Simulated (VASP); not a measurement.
# TlInGaAs3 (Imm2) in VASP: single point with PBEsol

Aim: the single point of TlInGaAs3 with PBEsol.

Program: VASP 6.6.1. These are calculated values, not measurements. Logs are shortened: lines on timing, memory, paths and dates and some standing lists are left out, and cuts for length are marked.

## (1) The cell of the first run

It takes space group Imm2 (No. 44, orthorhombic). The conventional cell has a = 4.223 Å, b = 4.228 Å, c = 18.091 Å, α = 90.00°, β = 90.00°, γ = 90.00°. In (site symmetry mm2) has 4 As at 2.62 to 2.63 Å within 3.5 Å. Within 3.5 Å of Tl (site symmetry mm2) lie 4 As at 2.67 Å. Within 3.3 Å of Ga (site symmetry mm2) lie 4 As at 2.49 to 2.50 Å. Within 3.5 Å of As (site symmetry mm2) lie 2 In at 2.62 Å and 2 Tl at 2.67 Å. As (site symmetry mm2) has 2 Ga at 2.49 Å and 2 Tl at 2.67 Å within 3.3 Å. As (site symmetry mm2) has 2 Ga at 2.50 Å and 2 In at 2.63 Å within 3.3 Å.

## (2) Single point, PBEsol

File INCAR:

```
ALGO     = Normal         # electronic algorithm
EDIFF    = 1E-6           # SCF threshold, eV
ENCUT    = 500            # plane-wave cutoff, eV
GGA      = PS             # functional
GGA_COMPAT= F            
ISIF     = 2              # what is computed and relaxed
ISMEAR   = 0              # smearing method
LASPH    = T              # aspherical terms in the spheres
LCHARG   = T              # write CHGCAR
LELF     = T              # ELF
LREAL    = F              # projectors in reciprocal space
LVHAR    = T            
LWAVE    = F              # write WAVECAR
NBANDS   = 66             # bands
NELM     = 120            # most SCF steps
PREC     = Accurate       # precision mode
SIGMA    = 0.1            # smearing width, eV
```

File KPOINTS:

```
k-points
0
Gamma
  6 6 6
```

File POSCAR:

```
TlInGaAs3
1.0
   -4.2276964487     -4.2226535957      0.0000000000
   -4.2276631540      4.2226203010      0.0000000000
    2.1138482243      2.1113267978     -9.0453104911
In Tl Ga As
2 2 2 6
Direct
    0.1616083725      0.5000000000      0.3232167450
    0.6616083725      0.0000000000      0.3232167450
    0.8373219408      0.5000000000      0.6746438816
    0.3373219408      0.0000000000      0.6746438816
    0.5012375957      0.5000000000      0.0024751914
    1.0012375957      0.0000000000      0.0024751914
    0.9970641251      0.2500000000      0.4941282502
    0.4970641251      0.7500000000      0.4941282502
    0.1778233834      0.7500000000      0.8556467669
    0.6778233834      0.2500000000      0.8556467669
    0.8249445825      0.7500000000      0.1498891649
    0.3249445825      0.2500000000      0.1498891649
```

Potentials or basis: VASP PAW PBE potentials, release 64 (In_d, Tl_d, Ga_d, As).

On the command line:

```
$ cat potpaw_PBE.64/In_d/POTCAR potpaw_PBE.64/Tl_d/POTCAR potpaw_PBE.64/Ga_d/POTCAR potpaw_PBE.64/As/POTCAR > POTCAR
$ mpirun -np 1 vasp_std > vasp.out
```

OUTCAR:

```text
EDIFF = 1E-6
   ENCUT = 500
   GGA = PS
   ISIF = 2
   ISMEAR = 0
   LASPH = T
   LREAL = F
   NELM = 120
   PREC = Accurate

 ion  position               nearest neighbor table
   1  0.162  0.500  0.323-   7 2.62   8 2.62  11 2.63  12 2.63
   2  0.662  0.000  0.323-   8 2.62   7 2.62  12 2.63  11 2.63
   3  0.837  0.500  0.675-   7 2.67   8 2.67   9 2.67  10 2.67
   4  0.337  0.000  0.675-   8 2.67   7 2.67  10 2.67   9 2.67
   5  0.501  0.500  0.002-  10 2.49   9 2.49  12 2.50  11 2.50
   6  0.001  0.000  0.002-   9 2.49  10 2.49  11 2.50  12 2.50
   7  0.997  0.250  0.494-   1 2.62   2 2.62   3 2.67   4 2.67
   8  0.497  0.750  0.494-   2 2.62   1 2.62   4 2.67   3 2.67
   9  0.178  0.750  0.856-   6 2.49   5 2.49   3 2.67   4 2.67
  10  0.678  0.250  0.856-   5 2.49   6 2.49   4 2.67   3 2.67
  11  0.825  0.750  0.150-   6 2.50   5 2.50   1 2.63   2 2.63
  12  0.325  0.250  0.150-   5 2.50   6 2.50   2 2.63   1 2.63

  LATTYP: Found a base centered monoclinic cell.
 ALAT       =     5.9753008838
 B/A-ratio  =     3.0275665333
 C/A-ratio  =     0.9999921199
 COS(beta)  =    -0.0011935295

  Lattice vectors:

 A1 = (   2.1138482244,   2.1113267979,   9.0453104911)
 A2 = (   2.1138482243,   2.1113267978,  -9.0453104911)
 A3 = (  -4.2276631540,   4.2226203010,   0.0000000000)

Analysis of symmetry for initial positions (statically):
=====================================================================
 Subroutine PRICEL returns following result:

  LATTYP: Found a body centered orthorhombic cell.
 ALAT       =     4.2226369484
 B/A-ratio  =     1.0011942426
 C/A-ratio  =     4.2841999450

  Lattice vectors:

 A1 = (  -2.1138482243,  -2.1113267978,   9.0453104911)
 A2 = (   2.1138482244,   2.1113267979,   9.0453104911)
 A3 = (  -2.1138315770,   2.1113101504,  -9.0453104911)

   2 primitive cells build up your supercell.

 Routine SETGRP: Setting up the symmetry group for a
 base centered monoclinic supercell.

 Subroutine GETGRP returns: Found  2 space group operations
 (whereof  2 operations were pure point group operations)
 out of a pool of  4 trial point group operations.

The static configuration has the point symmetry C_2 .

Analysis of symmetry for dynamics (positions and initial velocities):
=====================================================================
 Subroutine PRICEL returns following result:

  LATTYP: Found a body centered orthorhombic cell.
 ALAT       =     4.2226369484
 B/A-ratio  =     1.0011942426
 C/A-ratio  =     4.2841999450

  Lattice vectors:

 A1 = (  -2.1138482243,  -2.1113267978,   9.0453104911)
 A2 = (   2.1138482244,   2.1113267979,   9.0453104911)
 A3 = (  -2.1138315770,   2.1113101504,  -9.0453104911)

   2 primitive cells build up your supercell.

 Routine SETGRP: Setting up the symmetry group for a
 base centered monoclinic supercell.

 Subroutine GETGRP returns: Found  2 space group operations
 (whereof  2 operations were pure point group operations)
 out of a pool of  4 trial point group operations.

The dynamic configuration has the point symmetry C_2 .

 Subroutine INISYM returns: Found  2 space group operations
 (whereof  2 operations are pure point group operations),
 and found     2 'primitive' translations

----------------------------------------------------------------------------------------

                                     Primitive cell

  volume of cell :     161.4765

  direct lattice vectors                    reciprocal lattice vectors
    -2.113848224 -2.111326798  9.045310491    -0.236536362  0.000000933  0.055277262
     2.113848224  2.111326798  9.045310491    -0.000000933  0.236818844  0.055277262
    -2.113831577  2.111310150 -9.045310491    -0.236537295  0.236819776 -0.000000000

  length of vectors
     9.525948616  9.525948616  9.525941233     0.242909502  0.243184581  0.334714054

  position of ions in fractional coordinates (direct lattice)
     0.338391627  0.338391628  0.000000000
     0.662678059  0.662678059  0.000000000
     0.998762404  0.998762404  0.000000000
     0.752935875  0.252935875  0.500000000
     0.072176617  0.572176617  0.500000000
     0.425055418  0.925055417  0.500000000

  ion indices of the primitive-cell ions
   primitive index   ion index
                 1           1
                 2           3
                 3           5
                 4           7
                 5           9
                 6          12

----------------------------------------------------------------------------------------

 KPOINTS: k-points

Automatic generation of k-mesh.
 Grid dimensions read from file:
 generate k-points for:    6    6    6

 Generating k-lattice:

  Cartesian coordinates                     Fractional coordinates (reciprocal lattice)
    -0.019711286 -0.019734826 -0.009212877     0.166666667  0.000000000  0.000000000
    -0.019711441  0.019734981 -0.000000000     0.000000000  0.166666667 -0.000000000
     0.000000000  0.000000000 -0.018425754     0.000000000  0.000000000  0.166666667

  Length of vectors
     0.029374738  0.027892838  0.018425754

  Shift w.r.t. Gamma in fractional coordinates (k-lattice)
     0.000000000  0.000000000  0.000000000

 Subroutine IBZKPT returns following result:
 ===========================================

 Found     68 irreducible k-points:

 Following reciprocal coordinates:
            Coordinates               Weight
  0.000000  0.000000  0.000000      1.000000
  0.166667  0.000000  0.000000      4.000000
  0.333333  0.000000  0.000000      4.000000
  0.500000 -0.000000 -0.000000      2.000000
 -0.000000  0.166667 -0.000000      2.000000
  0.166667  0.166667  0.000000      4.000000
[... 16 lines left out ...]
  0.333333  0.000000  0.166667      4.000000
  0.500000 -0.000000  0.166667      4.000000
 [... further k-points ...]
   k-points           NKPTS =     68   k-points in BZ     NKDIM =     68   number of bands    NBANDS=     66
   number of dos      NEDOS =    301   number of ions     NIONS =     12
   total plane-waves  NPLWV = 161280
   dimension x,y,z NGX =    48 NGY =   48 NGZ =   70
   dimension x,y,z NGXF=    96 NGYF=   96 NGZF=  140
   ions per type =               2   2   2   6
   NGX,Y,Z   is equivalent  to a cutoff of  13.35, 13.35, 12.22 a.u.
   NGXF,Y,Z  is equivalent  to a cutoff of  26.71, 26.71, 24.43 a.u.
 SYSTEM =  unknown system
   PREC   = accura    normal or accurate (medium, high low for compatibility)
   ISTART =      0    job   : 0-new  1-cont  2-samecut
   ICHARG =      2    charge: 1-file 2-atom 10-const
   ISPIN  =      1    spin polarized calculation?
   LNONCOLLINEAR =      F non collinear calculations
   LSORBIT =      F    spin-orbit coupling
   LASPH  =      T    aspherical Exc in radial PAW
   ENCUT  =  500.0 eV  36.75 Ry    6.06 a.u.  10.89 10.89 17.37*2*pi/ulx,y,z
   NELM   =    120;   NELMIN=  2; NELMDL= -5     # of ELM steps
   EDIFF  = 0.1E-05   stopping-criterion for ELM
   LREAL  =      F    real-space projection
   EDIFFG = 0.1E-04   stopping-criterion for IOM
   NSW    =      0    number of steps for IOM
   IBRION =     -1    ionic relax: 0-MD 1-quasi-New 2-CG
   NFREE  =      0    steps in history (QN), initial steepest desc. (CG)
   ISIF   =      2    stress and relaxation
   ISYM   =      2    0-nonsym 1-usesym 2-fastsym
   POTIM  = 0.5000    time-step for ionic-motion
   TEBEG  =    0.0;   TEEND  =   0.0 temperature during run
   PSTRESS=    0.0 pullay stress
   NELECT =     108.0000    total number of electrons
   NUPDOWN=      -1.0000    fix difference up-down
   EMIN   =  10.00;   EMAX   =-10.00  energy-range for DOS
   EFERMI =   0.00;   METHOD = LEGACY
   ISMEAR =     0;   SIGMA  =   0.10  broadening in eV -4-tet -1-fermi 0-gaus
   EFERMI_NEDOS =   21; number of points for ismear=-14 and -15
   IALGO  =     38    algorithm
   IMIX   =      4    mixing-type and parameters
     AMIX     =   0.40;   BMIX     =  1.00
     AMIX_MAG =   1.60;   BMIX_MAG =  1.00
  volume/ion in A,a.u.               =      26.91       181.62
  Fermi-wavevector in a.u.,A,eV,Ry     =   1.136326  2.147345 17.568346  1.291237
  Thomas-Fermi vector in A             =   2.273031
   LORBIT       =      0    0 simple, 1 ext, 2 COOP (PROOUT), +10 PAW based schemes
   GGA     = PS    functional components
   LHFCALC =     F    Hartree Fock is set to
   AEXX    =    0.0000 exact exchange contribution
   IVDW    =     0    specifies the selected vdW correction
   LEPSILON=     F    determine dielectric tensor
   LRPA    =     F    only Hartree local field effects (RPA)
 non-spin polarized calculation
 Gauss-broadening in eV      SIGMA  =   0.10
  energy-cutoff  :      500.00
  volume of cell :      322.95
 maximum number of plane-waves:      8227
 NGX is ok and might be reduce to    48
   NGX = 21   NGY = 21   NGZ = 35

 number of electron     108.0000005 magnetization

 Free energy of the ion-electron system (eV)
  ---------------------------------------------------
  ext. energy  EPLUGINS =         0.00000000
  ---------------------------------------------------
  free energy    TOTEN  =       -49.75815419 eV

  energy without entropy =      -49.75729856  energy(sigma->0) =      -49.75772638

 E-fermi :   4.0604     XC(G=0):  -9.3452

 val. band max:        4.0443789576   @ k =   0.0000   0.0000   0.0000
 cond. band min:       4.3345295928   @ k =   0.3333   0.3333   0.3333
 fundamental gap:      0.2901506352
 Fermi energy:         4.0603928638

 k-point     1 :       0.0000    0.0000    0.0000
  band No.  band energies     occupation
      1     -10.9503      2.00000
      2     -10.9416      2.00000
      3     -10.9345      2.00000
      4     -10.8932      2.00000
      5     -10.8916      2.00000
      6     -10.8657      2.00000
[... 58 lines left out ...]
     65       7.2251      0.00000
     66       7.7726      0.00000

 k-point     2 :       0.1667    0.0000    0.0000
  band No.  band energies     occupation
      1     -10.9482      2.00000
      2     -10.9400      2.00000
      3     -10.9331      2.00000
      4     -10.8963      2.00000
      5     -10.8920      2.00000
      6     -10.8689      2.00000
[... 58 lines left out ...]
     65       7.4208      0.00000
     66       7.6129      0.00000

 k-point     3 :       0.3333    0.0000    0.0000
  band No.  band energies     occupation
      1     -10.9433      2.00000
      2     -10.9380      2.00000
      3     -10.9274      2.00000
      4     -10.9056      2.00000
      5     -10.8903      2.00000
      6     -10.8767      2.00000
[... 1438 lines left out ...]
     65       8.4149      0.00000
     66       8.8122      0.00000

 k-point    24 :       0.5000   -0.0000    0.1667
  band No.  band energies     occupation
      1     -10.9391      2.00000
      2     -10.9391      2.00000
      3     -10.9171      2.00000
      4     -10.9171      2.00000
      5     -10.8851      2.00000
      6     -10.8851      2.00000
[... 58 lines left out ...]
     65       8.3663      0.00000
     66       8.6238      0.00000

 [... further k-points ...]

------------------------ aborting loop because EDIFF is reached ----------------------------------------

  FORCE on cell =-STRESS in cart. coord.  units (eV):
  Direction    XX          YY          ZZ          XY          YZ          ZX
  --------------------------------------------------------------------------------------
  -------------------------------------------------------------------------------------
  Total        0.0917892      0.0930817      0.1748287     -0.0008039      0.0000000      0.0000000
  in kB        0.4553683      0.4617803      0.8673295     -0.0039881      0.0000000      0.0000000
  external PRESSURE =       0.5948260 kB  Pullay stress =       0.0000000 kB

 VOLUME and BASIS-vectors are now :
 -----------------------------------------------------------------------------
  energy-cutoff  :      500.00
  volume of cell :      322.95
      direct lattice vectors                 reciprocal lattice vectors
    -4.227696449 -4.222653596  0.000000000    -0.118267715 -0.118408956 -0.055277262
    -4.227663154  4.222620301  0.000000000    -0.118268647  0.118409888 -0.000000000
     2.113848224  2.111326798 -9.045310491     0.000000000  0.000000000 -0.110554524

 POSITION                                       TOTAL-FORCE (eV/Angst)
 -----------------------------------------------------------------------------------
     -2.11383      2.11131     -2.92360        -0.000000     -0.000000     -0.001137
     -2.11385     -2.11133     -2.92360        -0.000000     -0.000000     -0.001137
     -4.22768     -0.00002     -6.10236        -0.000000     -0.000000     -0.001220
     -0.00000     -0.00000     -6.10236        -0.000000     -0.000000     -0.001220
     -4.22768     -0.00002     -0.02239        -0.000000     -0.000000     -0.003549
     -0.00000     -0.00000     -0.02239        -0.000000     -0.000000     -0.003549
     -4.22769     -2.11134     -4.46954        -0.000000     -0.000000     -0.004828
     -4.22767      2.11130     -4.46954        -0.000000     -0.000000     -0.004828
     -2.11382      4.22263     -7.73959         0.000000      0.000000      0.015002
     -2.11384     -0.00001     -7.73959         0.000000      0.000000      0.015002
     -6.34152     -0.00002     -1.35579        -0.000000     -0.000000     -0.004268
     -2.11384     -0.00001     -1.35579        -0.000000     -0.000000     -0.004268
 -----------------------------------------------------------------------------------
    total drift:                                0.000030      0.000027     -0.002218

  FREE ENERGIE OF THE ION-ELECTRON SYSTEM (eV)
  ---------------------------------------------------
  free  energy   TOTEN  =       -49.7581541919 eV

  energy  without entropy=      -49.7572985637  energy(sigma->0) =      -49.75772638
```

It took 12 min on 1 thread of Intel Xeon 6975P-C (Granite Rapids), shared host; peak memory 1.3 GiB.

Results:

| Property | Result |
| --- | --- |
| Free energy | -49.7582 eV |
| Pressure | 0.1 GPa |
| Largest force | 0.015 eV/Å |
| Band gap on the k mesh | 0.01 eV |

Forces in eV/Å, atoms in the order of the input:
```
In   0.000  0.000 -0.001
In   0.000  0.000 -0.001
Tl   0.000  0.000 -0.001
Tl   0.000  0.000 -0.001
Ga   0.000  0.000 -0.004
Ga   0.000  0.000 -0.004
As   0.000  0.000 -0.005
As   0.000  0.000 -0.005
As   0.000  0.000  0.015
As   0.000  0.000  0.015
As   0.000  0.000 -0.004
As   0.000  0.000 -0.004
```

Caveat: the smearing spreads over this small gap; the PAW data sets were made with another functional, which shifts forces and pressure a little; spin-orbit coupling is left out, which moves the levels of the heavy elements.

The gap in the log of VASP goes by the Fermi energy; the results here count the filled bands.